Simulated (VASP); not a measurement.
# LaTe (Fm-3m) in VASP: further runs

One crystal, LaTe, is run at these levels: r2SCAN; tasks: single point, relaxation of cell and atoms.

Program: VASP 6.6.1. These are calculated values, not measurements. Logs are shortened: lines on timing, memory, paths and dates and some standing lists are left out, and cuts for length are marked.

**1. The structure**

The structure is cubic, space group Fm-3m (No. 225). Conventional cell: a = 6.219 Å, b = 6.219 Å, c = 6.219 Å, α = 90.00°, β = 90.00°, γ = 90.00°. La (site symmetry m-3m) is surrounded by 6 Te at 3.11 Å. Around Te (site symmetry m-3m) lie 6 La at 3.11 Å.

**2. Single point, r2SCAN**

POSCAR reads:

```
LaTe
1.0
    0.0000000000      3.1097329447      3.1097329447
    3.1097329447      0.0000000000      3.1097329447
    3.1097329447      3.1097329447      0.0000000000
La Te
1 1
Direct
    0.0000000000      0.0000000000      0.0000000000
    0.5000000000      0.5000000000      0.5000000000
```

INCAR.step1 reads:

```
SYSTEM = LaTe
ALGO = Normal
EDIFF = 1E-4
ENCUT = 520
GGA = PE
ISMEAR = 1
LASPH = .TRUE.
LCHARG = .FALSE.
LREAL = .FALSE.
LWAVE = .TRUE.
NBANDS = 16
NELM = 100
PREC = Accurate
SIGMA = 0.1
```

INCAR.step2 reads:

```
SYSTEM = LaTe
ALGO = Normal
EDIFF = 1E-6
ENCUT = 520
ISIF = 2
ISMEAR = 1
ISTART = 1
LASPH = .TRUE.
LCHARG = .TRUE.
LELF = .TRUE.
LMIXTAU = .TRUE.
LREAL = .FALSE.
LVHAR = .TRUE.
LWAVE = .FALSE.
METAGGA = R2SCAN
NBANDS = 16
NELM = 100
PREC = Accurate
SIGMA = 0.1
```

KPOINTS reads:

```
k-points
0
G
  6 6 6
  0 0 0
```

Potentials or basis: VASP PAW PBE potentials, release 64 (La, Te).

Launch:

```sh
cat potpaw_PBE.64/La/POTCAR potpaw_PBE.64/Te/POTCAR > POTCAR
cp INCAR.step1 INCAR
mpirun -np 1 vasp_std > vasp.out
cp INCAR.step2 INCAR
mpirun -np 1 vasp_std > vasp.out
```

OUTCAR:

```text
SYSTEM = LaTe
   EDIFF = 1E-6
   ENCUT = 520
   ISIF = 2
   ISMEAR = 1
   ISTART = 1
   LASPH = .TRUE.
   LREAL = .FALSE.
   METAGGA = R2SCAN
   NELM = 100
   PREC = Accurate

 ion  position               nearest neighbor table
   1  0.000  0.000  0.000-   2 3.11   2 3.11   2 3.11   2 3.11   2 3.11   2 3.11
   2  0.500  0.500  0.500-   1 3.11   1 3.11   1 3.11   1 3.11   1 3.11   1 3.11

  LATTYP: Found a face centered cubic cell.
 ALAT       =     6.2194658894

  Lattice vectors:

 A1 = (   0.0000000000,   3.1097329447,   3.1097329447)
 A2 = (   3.1097329447,   0.0000000000,   3.1097329447)
 A3 = (   3.1097329447,   3.1097329447,   0.0000000000)

Analysis of symmetry for initial positions (statically):
=====================================================================
 Subroutine PRICEL returns:
 Original cell was already a primitive cell.

 Routine SETGRP: Setting up the symmetry group for a
 face centered cubic supercell.

 Subroutine GETGRP returns: Found 48 space group operations
 (whereof 48 operations were pure point group operations)
 out of a pool of 48 trial point group operations.

The static configuration has the point symmetry O_h .

Analysis of symmetry for dynamics (positions and initial velocities):
=====================================================================
 Subroutine PRICEL returns:
 Original cell was already a primitive cell.

 Routine SETGRP: Setting up the symmetry group for a
 face centered cubic supercell.

 Subroutine GETGRP returns: Found 48 space group operations
 (whereof 48 operations were pure point group operations)
 out of a pool of 48 trial point group operations.

The dynamic configuration has the point symmetry O_h .

 Subroutine INISYM returns: Found 48 space group operations
 (whereof 48 operations are pure point group operations),
 and found     1 'primitive' translations

----------------------------------------------------------------------------------------

                                     Primitive cell

  volume of cell :      60.1450

  direct lattice vectors                    reciprocal lattice vectors
     0.000000000  3.109732945  3.109732945    -0.160785511  0.160785511  0.160785511
     3.109732945  0.000000000  3.109732945     0.160785511 -0.160785511  0.160785511
     3.109732945  3.109732945  0.000000000     0.160785511  0.160785511 -0.160785511

  length of vectors
     4.397826506  4.397826506  4.397826506     0.278488674  0.278488674  0.278488674

[... 72 lines left out ...]
   LREAL  =      F    real-space projection
   EDIFFG = 0.1E-04   stopping-criterion for IOM
   NSW    =      0    number of steps for IOM
   IBRION =     -1    ionic relax: 0-MD 1-quasi-New 2-CG
   NFREE  =      0    steps in history (QN), initial steepest desc. (CG)
   ISIF   =      2    stress and relaxation
   ISYM   =      2    0-nonsym 1-usesym 2-fastsym
   POTIM  = 0.5000    time-step for ionic-motion
   TEBEG  =    0.0;   TEEND  =   0.0 temperature during run
   PSTRESS=    0.0 pullay stress
   NELECT =      17.0000    total number of electrons
   NUPDOWN=      -1.0000    fix difference up-down
   EMIN   =  10.00;   EMAX   =-10.00  energy-range for DOS
   EFERMI =   0.00;   METHOD = LEGACY
   ISMEAR =     1;   SIGMA  =   0.10  broadening in eV -4-tet -1-fermi 0-gaus
   EFERMI_NEDOS =   21; number of points for ismear=-14 and -15
   IALGO  =     38    algorithm
   IMIX   =      4    mixing-type and parameters
     AMIX     =   0.40;   BMIX     =  1.00
     AMIX_MAG =   1.60;   BMIX_MAG =  1.00
  volume/ion in A,a.u.               =      30.07       202.94
  Fermi-wavevector in a.u.,A,eV,Ry     =   1.074380  2.030284 15.705111  1.154293
  Thomas-Fermi vector in A             =   2.210207
   LORBIT       =      0    0 simple, 1 ext, 2 COOP (PROOUT), +10 PAW based schemes
   METAGGA = R2SCAN    functional components
   LHFCALC =     F    Hartree Fock is set to
   AEXX    =    0.0000 exact exchange contribution
   IVDW    =     0    specifies the selected vdW correction
   LEPSILON=     F    determine dielectric tensor
   LRPA    =     F    only Hartree local field effects (RPA)
 non-spin polarized calculation
 Methfessel and Paxton  Order N= 1 SIGMA  =   0.10
  energy-cutoff  :      520.00
  volume of cell :       60.14
 maximum number of plane-waves:      1639
 NGX is ok and might be reduce to    36
   NGX = 17   NGY = 17   NGZ = 17

 number of electron      17.0000000 magnetization

 Free energy of the ion-electron system (eV)
  ---------------------------------------------------
  ext. energy  EPLUGINS =         0.00000000
  ---------------------------------------------------
  free energy    TOTEN  =       -58.63297168 eV

  energy without entropy =      -58.63296501  energy(sigma->0) =      -58.63296946

 E-fermi :   9.7093     XC(G=0): -10.4953

 val. band max:        9.6743618084   @ k =   0.1667   0.0000   0.0000
 cond. band min:       9.9042774299   @ k =  -0.1667   0.1667   0.0000
 fundamental gap:      0.2299156214
 Fermi energy:         9.7093057729

 k-point     1 :       0.0000    0.0000    0.0000
  band No.  band energies     occupation
      1     -24.8823      2.00000
      2      -8.1504      2.00000
      3      -8.1504      2.00000
      4      -8.1504      2.00000
      5      -3.5816      2.00000
      6       7.0173      2.00000
[... 281 lines left out ...]
      3      -8.3972      2.00000
      4      -8.3936      2.00000
      5      -2.8846      2.00000
      6       5.3907      2.00000
[... 8 lines left out ...]
     15      11.7070     -0.00000
     16      12.1399      0.00000

------------------------ aborting loop because EDIFF is reached ----------------------------------------

  FORCE on cell =-STRESS in cart. coord.  units (eV):
  Direction    XX          YY          ZZ          XY          YZ          ZX
  --------------------------------------------------------------------------------------
  -------------------------------------------------------------------------------------
  Total        3.6949721      3.6949721      3.6949721     -0.0000000     -0.0000000     -0.0000000
  in kB       98.4288623     98.4288623     98.4288623     -0.0000000     -0.0000000     -0.0000000
  external PRESSURE =      98.4288623 kB  Pullay stress =       0.0000000 kB

 VOLUME and BASIS-vectors are now :
 -----------------------------------------------------------------------------
  energy-cutoff  :      520.00
  volume of cell :       60.14
      direct lattice vectors                 reciprocal lattice vectors
     0.000000000  3.109732945  3.109732945    -0.160785511  0.160785511  0.160785511
     3.109732945  0.000000000  3.109732945     0.160785511 -0.160785511  0.160785511
     3.109732945  3.109732945  0.000000000     0.160785511  0.160785511 -0.160785511

 POSITION                                       TOTAL-FORCE (eV/Angst)
 -----------------------------------------------------------------------------------
      0.00000      0.00000      0.00000         0.000000     -0.000000      0.000000
      3.10973      3.10973      3.10973        -0.000000      0.000000     -0.000000
 -----------------------------------------------------------------------------------
    total drift:                               -0.000000     -0.000000      0.000000

  FREE ENERGIE OF THE ION-ELECTRON SYSTEM (eV)
  ---------------------------------------------------
  free  energy   TOTEN  =       -58.6329716826 eV

  energy  without entropy=      -58.6329650100  energy(sigma->0) =      -58.63296946
```

It took 2.5 min on 1 thread of AMD EPYC 9R45 (Zen 5), shared host; peak memory 0.2 GiB.

What came out:

```
Free energy            : -58.6330 eV
Pressure               : 9.8 GPa
Band gap on the k mesh : none (metal or under the smearing width)
```

Caveat: the PAW data sets were made with another functional, which shifts forces and pressure a little. Spin-orbit coupling is left out, which matters for the levels of La, Te.

**3. Relaxation of cell and atoms, r2SCAN, target pressure 10 GPa, at which the enthalpy is minimised**

This run uses another cell than the first one, of 33.32 Å³/atom, 1.108 times its volume.

POSCAR reads:

```
LaTe
1.0
    0.0000000000      3.2180000000      3.2180000000
    3.2180000000      0.0000000000      3.2180000000
    3.2180000000      3.2180000000      0.0000000000
La Te
1 1
Direct
    0.0000000000      0.0000000000      0.0000000000
    0.5000000000      0.5000000000      0.5000000000
```

INCAR.step1 reads:

```
PREC = Accurate ; ENCUT = 600
ISMEAR = 1 ; SIGMA = 0.1
LREAL = False ; LASPH = True
NELM = 100 ; GGA = PE
ALGO = Normal ; EDIFF = 1E-4
LWAVE = True ; LCHARG = False
```

INCAR.step2 reads:

```
PREC = Accurate ; ENCUT = 600
EDIFF = 1E-6 ; ISMEAR = 1
SIGMA = 0.1 ; LREAL = False
LASPH = True ; NELM = 100
ALGO = Normal ; ISIF = 3
LWAVE = False ; LCHARG = False
METAGGA = R2SCAN ; LMIXTAU = True
IBRION = 2 ; NSW = 80
EDIFFG = -0.02 ; PSTRESS = 100.0
ISTART = 1
```

KPOINTS reads:

```
Automatic mesh
0
Gamma
  6 6 6
```

Potentials or basis: VASP PAW PBE potentials, release 64 (La, Te).

Launch:

```sh
cat potpaw_PBE.64/La/POTCAR potpaw_PBE.64/Te/POTCAR > POTCAR
cp INCAR.step1 INCAR
mpirun -np 1 vasp_std > vasp.out
cp INCAR.step2 INCAR
mpirun -np 1 vasp_std > vasp.out
```

OUTCAR:

```text
PREC = Accurate
   ENCUT = 600
   EDIFF = 1E-6
   ISMEAR = 1
   LREAL = False
   LASPH = True
   NELM = 100
   ISIF = 3
   METAGGA = R2SCAN
   IBRION = 2
   NSW = 80
   EDIFFG = -0.02
   PSTRESS = 100.0
   ISTART = 1

 ion  position               nearest neighbor table
   1  0.000  0.000  0.000-   2 3.22   2 3.22   2 3.22   2 3.22   2 3.22   2 3.22
   2  0.500  0.500  0.500-   1 3.22   1 3.22   1 3.22   1 3.22   1 3.22   1 3.22

  LATTYP: Found a face centered cubic cell.
 ALAT       =     6.4360000000

  Lattice vectors:

 A1 = (   0.0000000000,   3.2180000000,   3.2180000000)
 A2 = (   3.2180000000,   0.0000000000,   3.2180000000)
 A3 = (   3.2180000000,   3.2180000000,   0.0000000000)

Analysis of symmetry for initial positions (statically):
=====================================================================
 Subroutine PRICEL returns:
[... 215 lines left out ...]
      3      -5.7766      2.00000
      4      -5.7766      2.00000
      5      -1.9840      2.00000
      6       9.0946      2.00000
      7       9.0946      2.00000
      8       9.0946      2.00000
      9      11.3185      2.00806
     10      11.3185      2.00806
     11      11.3185      2.00806
     12      12.3598     -0.00000
[... 298 lines left out ...]
--------------------------------------- Ionic step        4  -------------------------------------------

 number of electron      17.0000000 magnetization

 Free energy of the ion-electron system (eV)
  ---------------------------------------------------
  ext. energy  EPLUGINS =         0.00000000
  ---------------------------------------------------
  free energy    TOTEN  =       -58.62605815 eV

  energy without entropy =      -58.62603499  energy(sigma->0) =      -58.62605043

 E-fermi :   9.7323     XC(G=0): -10.5063

 val. band max:        9.6975223566   @ k =   0.1667   0.0000   0.0000
 cond. band min:       9.9281656133   @ k =  -0.1667   0.1667   0.0000
 fundamental gap:      0.2306432567
 Fermi energy:         9.7323305423

 k-point     1 :       0.0000    0.0000    0.0000
  band No.  band energies     occupation
      1     -24.8509      2.00000
      2      -8.1158      2.00000
      3      -8.1158      2.00000
      4      -8.1158      2.00000
      5      -3.5632      2.00000
      6       7.0425      2.00000
      7       7.0425      2.00000
      8       7.0425      2.00000
      9       9.5658      2.04018
     10       9.5658      2.04018
     11       9.5658      2.04018
     12      10.3557     -0.00000
[... 256 lines left out ...]
  energy  without entropy=      -58.6260349902  energy(sigma->0) =      -58.62605043

  enthalpy is  TOTEN    =       -54.8804731903 eV   P V=        3.7455849583

 reached required accuracy - stopping structural energy minimisation
```

OUTCAR.step1:

```text
PREC = Accurate
   ENCUT = 600
   ISMEAR = 1
   LREAL = False
   LASPH = True
[... 451 lines left out ...]
      0.00000      0.00000      0.00000         0.000000      0.000000      0.000000
      3.21800      3.21800      3.21800        -0.000000     -0.000000     -0.000000
 -----------------------------------------------------------------------------------
    total drift:                                0.000000      0.000000      0.000000

  FREE ENERGIE OF THE ION-ELECTRON SYSTEM (eV)
  ---------------------------------------------------
  free  energy   TOTEN  =       -11.2248396978 eV

  energy  without entropy=      -11.2263860873  energy(sigma->0) =      -11.22535516
```

Wall time 4.9 min (1 thread of AMD EPYC 9R45 (Zen 5), shared host); peak memory 0.23 GiB.

What came out:

```
Free energy                                            : -58.6261 eV
Relaxed volume                                         : 30.01 Å³/atom
Relaxed cell                                           : a = 4.395 Å, b = 4.395 Å, c = 4.395 Å, α = 60.00°, β = 60.00°, γ = 60.00°
Space group after relaxing (to 0.05 Å)                 : Fm-3m (No. 225)
Energy change on relaxing (the enthalpy is what falls) : +111.8 meV/atom
Ionic steps                                            : 4
Pressure after relaxing                                : 10.1 GPa
Band gap on the k mesh                                 : none (metal or under the smearing width)
```

The path:
```csv
step,energy change (eV),largest force (eV/Å),pressure (GPa),volume (Å³)
1,0.0000,0.0000,1.50,66.65
2,1.3355,0.0000,32.31,51.00
3,0.2044,0.0000,9.38,60.32
4,0.2235,0.0000,10.05,60.01
```

Final structure:
```
La Te
1.0
     0.00000    3.10742    3.10742
     3.10742    0.00000    3.10742
     3.10742    3.10742    0.00000
La Te
1 1
Direct
  0.00000 0.00000 0.00000
  0.50000 0.50000 0.50000
```

Caveat: the cell is relaxed towards a set pressure, so the enthalpy falls and the energy may rise; the PAW data sets were made with another functional, which shifts forces and pressure a little.
